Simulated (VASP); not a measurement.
# InAg3 (Pm-3m) in VASP: a series of runs, part 2 of 2

VASP 6.6.1.

**5. Single point, PBEsol**

This run uses another cell than the first one, of 17.89 Å³/atom, 1.006 times its volume.

The input, INCAR:

```
PREC     = Accurate       # precision mode
ENCUT    = 520            # plane-wave cutoff, eV
EDIFF    = 1E-6           # SCF threshold, eV
ISMEAR   = 0              # smearing method
SIGMA    = 0.1            # smearing width, eV
LREAL    = F              # projectors in reciprocal space
LASPH    = T              # aspherical terms in the spheres
NELM     = 80             # most SCF steps
ALGO     = Fast           # electronic algorithm
ISIF     = 2              # what is computed and relaxed
LWAVE    = F              # write WAVECAR
LCHARG   = F              # write CHGCAR
GGA      = PS             # functional
NBANDS   = 31             # bands
```

The input, KPOINTS:

```
Automatic mesh
0
Gamma
  10 10 10
```

The input, POSCAR:

```
InAg3
1.0
    4.1516340502      0.0000000000      0.0000000000
    0.0000000000      4.1516340502      0.0000000000
    0.0000000000      0.0000000000      4.1516340502
In Ag
1 3
Direct
    0.0000000000      0.0000000000      0.0000000000
    0.0000000000      0.5000000000      0.5000000000
    0.5000000000      0.0000000000      0.5000000000
    0.5000000000      0.5000000000      0.0000000000
```

Potentials or basis: VASP PAW PBE potentials, release 64 (In_d, Ag).

The run is started by

```console
> cat potpaw_PBE.64/In_d/POTCAR potpaw_PBE.64/Ag/POTCAR > POTCAR
> mpirun -np 1 vasp_std > vasp.out
```

OUTCAR:

```text
PREC = Accurate
   ENCUT = 520
   EDIFF = 1E-6
   ISMEAR = 0
   LREAL = F
   LASPH = T
   NELM = 80
   ISIF = 2
   GGA = PS

 ion  position               nearest neighbor table
   1  0.000  0.000  0.000-   2 2.94   3 2.94   4 2.94   2 2.94   3 2.94   2 2.94   4 2.94   2 2.94
                             3 2.94   4 2.94   3 2.94   4 2.94
   2  0.000  0.500  0.500-   1 2.94   3 2.94   4 2.94   1 2.94   4 2.94   1 2.94   3 2.94   1 2.94
                             3 2.94   4 2.94   4 2.94   3 2.94
   3  0.500  0.000  0.500-   1 2.94   2 2.94   4 2.94   1 2.94   4 2.94   2 2.94   4 2.94   4 2.94
                             1 2.94   2 2.94   1 2.94   2 2.94
   4  0.500  0.500  0.000-   1 2.94   2 2.94   3 2.94   2 2.94   3 2.94   1 2.94   3 2.94   3 2.94
                             1 2.94   2 2.94   2 2.94   1 2.94

  LATTYP: Found a simple cubic cell.
 ALAT       =     4.1516340502

  Lattice vectors:

 A1 = (   4.1516340502,   0.0000000000,   0.0000000000)
 A2 = (   0.0000000000,   4.1516340502,   0.0000000000)
 A3 = (   0.0000000000,   0.0000000000,   4.1516340502)

Analysis of symmetry for initial positions (statically):
=====================================================================
 Subroutine PRICEL returns:
 Original cell was already a primitive cell.

 Routine SETGRP: Setting up the symmetry group for a
 simple cubic supercell.

 Subroutine GETGRP returns: Found 48 space group operations
 (whereof 48 operations were pure point group operations)
 out of a pool of 48 trial point group operations.

The static configuration has the point symmetry O_h .

Analysis of symmetry for dynamics (positions and initial velocities):
=====================================================================
 Subroutine PRICEL returns:
 Original cell was already a primitive cell.

 Routine SETGRP: Setting up the symmetry group for a
 simple cubic supercell.

 Subroutine GETGRP returns: Found 48 space group operations
 (whereof 48 operations were pure point group operations)
 out of a pool of 48 trial point group operations.

The dynamic configuration has the point symmetry O_h .

 Subroutine INISYM returns: Found 48 space group operations
 (whereof 48 operations are pure point group operations),
 and found     1 'primitive' translations

----------------------------------------------------------------------------------------

                                     Primitive cell

  volume of cell :      71.5578

  direct lattice vectors                    reciprocal lattice vectors
     4.151634050  0.000000000  0.000000000     0.240869014  0.000000000  0.000000000
     0.000000000  4.151634050  0.000000000     0.000000000  0.240869014  0.000000000
     0.000000000  0.000000000  4.151634050     0.000000000  0.000000000  0.240869014

  length of vectors
     4.151634050  4.151634050  4.151634050     0.240869014  0.240869014  0.240869014

  position of ions in fractional coordinates (direct lattice)
     0.000000000  0.000000000  0.000000000
     0.000000000  0.500000000  0.500000000
     0.500000000  0.000000000  0.500000000
     0.500000000  0.500000000  0.000000000

  ion indices of the primitive-cell ions
   primitive index   ion index
                 1           1
                 2           2
                 3           3
                 4           4

----------------------------------------------------------------------------------------

 KPOINTS: Automatic mesh

Automatic generation of k-mesh.
 Grid dimensions read from file:
 generate k-points for:   10   10   10

 Generating k-lattice:

  Cartesian coordinates                     Fractional coordinates (reciprocal lattice)
     0.024086901  0.000000000  0.000000000     0.100000000  0.000000000  0.000000000
     0.000000000  0.024086901  0.000000000     0.000000000  0.100000000  0.000000000
     0.000000000  0.000000000  0.024086901     0.000000000  0.000000000  0.100000000

  Length of vectors
     0.024086901  0.024086901  0.024086901

  Shift w.r.t. Gamma in fractional coordinates (k-lattice)
     0.000000000  0.000000000  0.000000000

 Subroutine IBZKPT returns following result:
 ===========================================

 Found     56 irreducible k-points:

 Following reciprocal coordinates:
            Coordinates               Weight
  0.000000  0.000000  0.000000      1.000000
  0.100000  0.000000  0.000000      6.000000
  0.200000  0.000000  0.000000      6.000000
  0.300000  0.000000  0.000000      6.000000
  0.400000  0.000000  0.000000      6.000000
  0.500000  0.000000  0.000000      3.000000
[... 16 lines left out ...]
  0.200000  0.100000  0.100000     24.000000
  0.300000  0.100000  0.100000     24.000000
 [... further k-points ...]
   k-points           NKPTS =     56   k-points in BZ     NKDIM =     56   number of bands    NBANDS=     31
   number of dos      NEDOS =    301   number of ions     NIONS =      4
   total plane-waves  NPLWV =  32768
   dimension x,y,z NGX =    32 NGY =   32 NGZ =   32
   dimension x,y,z NGXF=    64 NGYF=   64 NGZF=   64
   ions per type =               1   3
   NGX,Y,Z   is equivalent  to a cutoff of  12.81, 12.81, 12.81 a.u.
   NGXF,Y,Z  is equivalent  to a cutoff of  25.63, 25.63, 25.63 a.u.
 SYSTEM =  unknown system
   PREC   = accura    normal or accurate (medium, high low for compatibility)
   ISTART =      0    job   : 0-new  1-cont  2-samecut
   ICHARG =      2    charge: 1-file 2-atom 10-const
   ISPIN  =      1    spin polarized calculation?
   LNONCOLLINEAR =      F non collinear calculations
   LSORBIT =      F    spin-orbit coupling
   LASPH  =      T    aspherical Exc in radial PAW
   ENCUT  =  520.0 eV  38.22 Ry    6.18 a.u.   7.72  7.72  7.72*2*pi/ulx,y,z
   NELM   =     80;   NELMIN=  2; NELMDL= -5     # of ELM steps
   EDIFF  = 0.1E-05   stopping-criterion for ELM
   LREAL  =      F    real-space projection
   EDIFFG = 0.1E-04   stopping-criterion for IOM
   NSW    =      0    number of steps for IOM
   IBRION =     -1    ionic relax: 0-MD 1-quasi-New 2-CG
   NFREE  =      0    steps in history (QN), initial steepest desc. (CG)
   ISIF   =      2    stress and relaxation
   ISYM   =      2    0-nonsym 1-usesym 2-fastsym
   POTIM  = 0.5000    time-step for ionic-motion
   TEBEG  =    0.0;   TEEND  =   0.0 temperature during run
   PSTRESS=    0.0 pullay stress
   NELECT =      46.0000    total number of electrons
   NUPDOWN=      -1.0000    fix difference up-down
   EMIN   =  10.00;   EMAX   =-10.00  energy-range for DOS
   EFERMI =   0.00;   METHOD = LEGACY
   ISMEAR =     0;   SIGMA  =   0.10  broadening in eV -4-tet -1-fermi 0-gaus
   EFERMI_NEDOS =   21; number of points for ismear=-14 and -15
   IALGO  =     68    algorithm
   IMIX   =      4    mixing-type and parameters
     AMIX     =   0.40;   BMIX     =  1.00
     AMIX_MAG =   1.60;   BMIX_MAG =  1.00
  volume/ion in A,a.u.               =      17.89       120.72
  Fermi-wavevector in a.u.,A,eV,Ry     =   1.412890  2.669975 27.160744  1.996258
  Thomas-Fermi vector in A             =   2.534592
   LORBIT       =      0    0 simple, 1 ext, 2 COOP (PROOUT), +10 PAW based schemes
   GGA     = PS    functional components
   LHFCALC =     F    Hartree Fock is set to
   AEXX    =    0.0000 exact exchange contribution
   IVDW    =     0    specifies the selected vdW correction
   LEPSILON=     F    determine dielectric tensor
   LRPA    =     F    only Hartree local field effects (RPA)
 non-spin polarized calculation
 RMM-DIIS sequential band-by-band and
 Gauss-broadening in eV      SIGMA  =   0.10
  energy-cutoff  :      520.00
  volume of cell :       71.56
 maximum number of plane-waves:      1956
 NGX is ok and might be reduce to    32
   NGX = 15   NGY = 15   NGZ = 15

 number of electron      46.0000010 magnetization

 Free energy of the ion-electron system (eV)
  ---------------------------------------------------
  ext. energy  EPLUGINS =         0.00000000
  ---------------------------------------------------
  free energy    TOTEN  =       -13.15657209 eV

  energy without entropy =      -13.15163925  energy(sigma->0) =      -13.15410567

 E-fermi :   9.1235     XC(G=0): -12.2062

 val. band max:        9.1143398499   @ k =   0.2000   0.1000   0.1000
 cond. band min:       9.1415591051   @ k =   0.5000   0.3000   0.3000
 fundamental gap:      0.0272192552
 Fermi energy:         9.1235136747

 k-point     1 :       0.0000    0.0000    0.0000
  band No.  band energies     occupation
      1      -5.6088      2.00000
      2      -5.6088      2.00000
      3      -5.5721      2.00000
      4      -5.5721      2.00000
      5      -5.5721      2.00000
      6      -0.3211      2.00000
[... 805 lines left out ...]
     30      17.6308      0.00000
     31      17.6685      0.00000

 [... further k-points ...]
[... 5 lines left out ...]
  --------------------------------------------------------------------------------------
  -------------------------------------------------------------------------------------
  Total       -0.4952839     -0.4952839     -0.4952839      0.0000000      0.0000000     -0.0000000
  in kB      -11.0893882    -11.0893882    -11.0893882      0.0000000      0.0000000     -0.0000000
  external PRESSURE =     -11.0893882 kB  Pullay stress =       0.0000000 kB

 VOLUME and BASIS-vectors are now :
 -----------------------------------------------------------------------------
  energy-cutoff  :      520.00
  volume of cell :       71.56
      direct lattice vectors                 reciprocal lattice vectors
     4.151634050  0.000000000  0.000000000     0.240869014  0.000000000  0.000000000
     0.000000000  4.151634050  0.000000000     0.000000000  0.240869014  0.000000000
     0.000000000  0.000000000  4.151634050     0.000000000  0.000000000  0.240869014

 POSITION                                       TOTAL-FORCE (eV/Angst)
 -----------------------------------------------------------------------------------
      0.00000      0.00000      0.00000         0.000000      0.000000      0.000000
      0.00000      2.07582      2.07582         0.000000      0.000000      0.000000
      2.07582      0.00000      2.07582         0.000000      0.000000      0.000000
      2.07582      2.07582      0.00000         0.000000      0.000000      0.000000
 -----------------------------------------------------------------------------------
    total drift:                                0.000000     -0.000000     -0.000000

  FREE ENERGIE OF THE ION-ELECTRON SYSTEM (eV)
  ---------------------------------------------------
  free  energy   TOTEN  =       -13.1565720860 eV

  energy  without entropy=      -13.1516392533  energy(sigma->0) =      -13.15410567
```

It took 85 s on 1 thread of Intel Xeon Platinum 8259CL at 2.50GHz (Skylake/Cascade Lake), shared host; peak memory 0.25 GiB.

What came out:

| Item | Value |
| --- | --- |
| Free energy | -13.1566 eV |
| Pressure | -1.1 GPa |
| Band gap on the k mesh | zero (band 23 reaches 12.35 eV, above the bottom of band 24 at 7.29 eV) |

Caveat: the PAW data sets were made with another functional, which shifts forces and pressure a little; spin-orbit coupling is left out, which moves the levels of the heavy elements.

**6. Single point, PBEsol**

This run uses another cell than the first one, of 12.67 Å³/atom, 0.712 times its volume.

The input, INCAR:

```
  PREC = Accurate
  ENCUT = 520
  EDIFF = 1E-6
  ISMEAR = 0
  SIGMA = 0.1
  LREAL = F
  LASPH = T
  NELM = 100
  ALGO = Fast
  ISIF = 2
  LWAVE = F
  LCHARG = F
  GGA = PS
  NBANDS = 31
```

The input, KPOINTS:

```
regular mesh
0
Gamma
  12 12 12
```

The input, POSCAR:

```
InAg3
1.0
    3.7003695010      0.0000000000      0.0000000000
    0.0000000000      3.7003695010      0.0000000000
    0.0000000000      0.0000000000      3.7003695010
In Ag
1 3
Direct
    0.0000000000      0.0000000000      0.0000000000
    0.0000000000      0.5000000000      0.5000000000
    0.5000000000      0.0000000000      0.5000000000
    0.5000000000      0.5000000000      0.0000000000
```

Potentials or basis: VASP PAW PBE potentials, release 64 (In_d, Ag).

The run is started by

```console
> cat potpaw_PBE.64/In_d/POTCAR potpaw_PBE.64/Ag/POTCAR > POTCAR
> mpirun -np 1 vasp_std > vasp.out
```

OUTCAR:

```text
PREC = Accurate
   ENCUT = 520
   EDIFF = 1E-6
   ISMEAR = 0
   LREAL = F
   LASPH = T
   NELM = 100
   ISIF = 2
   GGA = PS

 ion  position               nearest neighbor table
   1  0.000  0.000  0.000-   2 2.62   3 2.62   4 2.62   2 2.62   3 2.62   2 2.62   4 2.62   2 2.62
                             3 2.62   4 2.62   3 2.62   4 2.62
   2  0.000  0.500  0.500-   1 2.62   3 2.62   4 2.62   1 2.62   4 2.62   1 2.62   3 2.62   1 2.62
                             3 2.62   4 2.62   4 2.62   3 2.62
   3  0.500  0.000  0.500-   1 2.62   2 2.62   4 2.62   1 2.62   4 2.62   2 2.62   4 2.62   4 2.62
                             1 2.62   2 2.62   1 2.62   2 2.62
   4  0.500  0.500  0.000-   1 2.62   2 2.62   3 2.62   2 2.62   3 2.62   1 2.62   3 2.62   3 2.62
                             1 2.62   2 2.62   2 2.62   1 2.62

  LATTYP: Found a simple cubic cell.
 ALAT       =     3.7003695010

  Lattice vectors:

 A1 = (   3.7003695010,   0.0000000000,   0.0000000000)
 A2 = (   0.0000000000,   3.7003695010,   0.0000000000)
 A3 = (   0.0000000000,   0.0000000000,   3.7003695010)

Analysis of symmetry for initial positions (statically):
=====================================================================
 Subroutine PRICEL returns:
 Original cell was already a primitive cell.

 Routine SETGRP: Setting up the symmetry group for a
 simple cubic supercell.

 Subroutine GETGRP returns: Found 48 space group operations
 (whereof 48 operations were pure point group operations)
 out of a pool of 48 trial point group operations.

The static configuration has the point symmetry O_h .

Analysis of symmetry for dynamics (positions and initial velocities):
=====================================================================
 Subroutine PRICEL returns:
 Original cell was already a primitive cell.

 Routine SETGRP: Setting up the symmetry group for a
 simple cubic supercell.

 Subroutine GETGRP returns: Found 48 space group operations
 (whereof 48 operations were pure point group operations)
 out of a pool of 48 trial point group operations.

The dynamic configuration has the point symmetry O_h .

[... 124 lines left out ...]
  Fermi-wavevector in a.u.,A,eV,Ry     =   1.585194  2.995582 34.189253  2.512839
  Thomas-Fermi vector in A             =   2.684696
   LORBIT       =      0    0 simple, 1 ext, 2 COOP (PROOUT), +10 PAW based schemes
   GGA     = PS    functional components
   LHFCALC =     F    Hartree Fock is set to
   AEXX    =    0.0000 exact exchange contribution
   IVDW    =     0    specifies the selected vdW correction
   LEPSILON=     F    determine dielectric tensor
   LRPA    =     F    only Hartree local field effects (RPA)
 non-spin polarized calculation
 RMM-DIIS sequential band-by-band and
 Gauss-broadening in eV      SIGMA  =   0.10
  energy-cutoff  :      520.00
  volume of cell :       50.67
 maximum number of plane-waves:      1406
 NGX is ok and might be reduce to    28
   NGX = 13   NGY = 13   NGZ = 13

 number of electron      46.0000026 magnetization

 Free energy of the ion-electron system (eV)
  ---------------------------------------------------
  ext. energy  EPLUGINS =         0.00000000
  ---------------------------------------------------
  free energy    TOTEN  =        -9.19872328 eV

  energy without entropy =       -9.19328179  energy(sigma->0) =       -9.19600253

 E-fermi :  15.2233     XC(G=0): -14.3169

 val. band max:       15.2051107359   @ k =   0.4167   0.2500   0.0833
 cond. band min:      15.2257707116   @ k =   0.5000   0.2500   0.2500
 fundamental gap:      0.0206599757
 Fermi energy:        15.2232803987

 k-point     1 :       0.0000    0.0000    0.0000
  band No.  band energies     occupation
      1      -0.8032      2.00000
      2      -0.8032      2.00000
      3      -0.6644      2.00000
      4      -0.6644      2.00000
      5      -0.6644      2.00000
      6       2.4722      2.00000
[... 805 lines left out ...]
     30      25.3788      0.00000
     31      27.0992      0.00000

 [... further k-points ...]

------------------------ aborting loop because EDIFF is reached ----------------------------------------

  FORCE on cell =-STRESS in cart. coord.  units (eV):
  Direction    XX          YY          ZZ          XY          YZ          ZX
  --------------------------------------------------------------------------------------
  -------------------------------------------------------------------------------------
  Total       28.3597863     28.3597863     28.3597863     -0.0000000     -0.0000000     -0.0000000
  in kB      896.7641924    896.7641924    896.7641924     -0.0000000     -0.0000000     -0.0000000
  external PRESSURE =     896.7641924 kB  Pullay stress =       0.0000000 kB

 VOLUME and BASIS-vectors are now :
 -----------------------------------------------------------------------------
  energy-cutoff  :      520.00
  volume of cell :       50.67
      direct lattice vectors                 reciprocal lattice vectors
     3.700369501  0.000000000  0.000000000     0.270243282  0.000000000  0.000000000
     0.000000000  3.700369501  0.000000000     0.000000000  0.270243282  0.000000000
     0.000000000  0.000000000  3.700369501     0.000000000  0.000000000  0.270243282

 POSITION                                       TOTAL-FORCE (eV/Angst)
 -----------------------------------------------------------------------------------
      0.00000      0.00000      0.00000         0.000000      0.000000      0.000000
      0.00000      1.85018      1.85018         0.000000      0.000000      0.000000
      1.85018      0.00000      1.85018         0.000000      0.000000      0.000000
      1.85018      1.85018      0.00000         0.000000      0.000000      0.000000
 -----------------------------------------------------------------------------------
    total drift:                                0.000000      0.000000      0.000000

  FREE ENERGIE OF THE ION-ELECTRON SYSTEM (eV)
  ---------------------------------------------------
  free  energy   TOTEN  =        -9.1987232756 eV

  energy  without entropy=       -9.1932817905  energy(sigma->0) =       -9.19600253
```

It took 1.8 min on 1 thread of Intel Xeon Platinum 8259CL at 2.50GHz (Skylake/Cascade Lake), shared host; peak memory 0.24 GiB.

What came out:

- Free energy: -9.1987 eV
- Pressure: 89.7 GPa
- Band gap on the k mesh: zero (band 23 reaches 19.48 eV, above the bottom of band 24 at 12.68 eV)

Caveat: the PAW data sets were made with another functional, which shifts forces and pressure a little; spin-orbit coupling is left out, which moves the levels of the heavy elements.

**7. The runs side by side**

```tsv
task	cell	k mesh	cutoff (eV)	gap on the mesh (eV)	pressure (GPa)
relaxation of cell and atoms	relaxed from a = 4.144 Å, 4 atoms	10 × 10 × 10	600	none	0.0
single point	a = 4.091 Å, 4 atoms	10 × 10 × 10	520	none	3.8
single point	a = 4.125 Å, 4 atoms	10 × 10 × 10	520	none	0.9
single point	a = 4.152 Å, 4 atoms	10 × 10 × 10	520	none	-1.1
single point	a = 3.700 Å, 4 atoms	12 × 12 × 12	520	none	89.7
```

Alike in all rows: level PBEsol; potentials or basis VASP PAW PBE potentials, release 64 (In_d, Ag); no spin polarisation; smearing gaussian 0.1 eV.

Caveats: the PAW data sets were made with another functional, which shifts forces and pressure a little; spin-orbit coupling is left out, which moves the levels of the heavy elements.

Absolute energies hang on the potentials; compare differences alone.
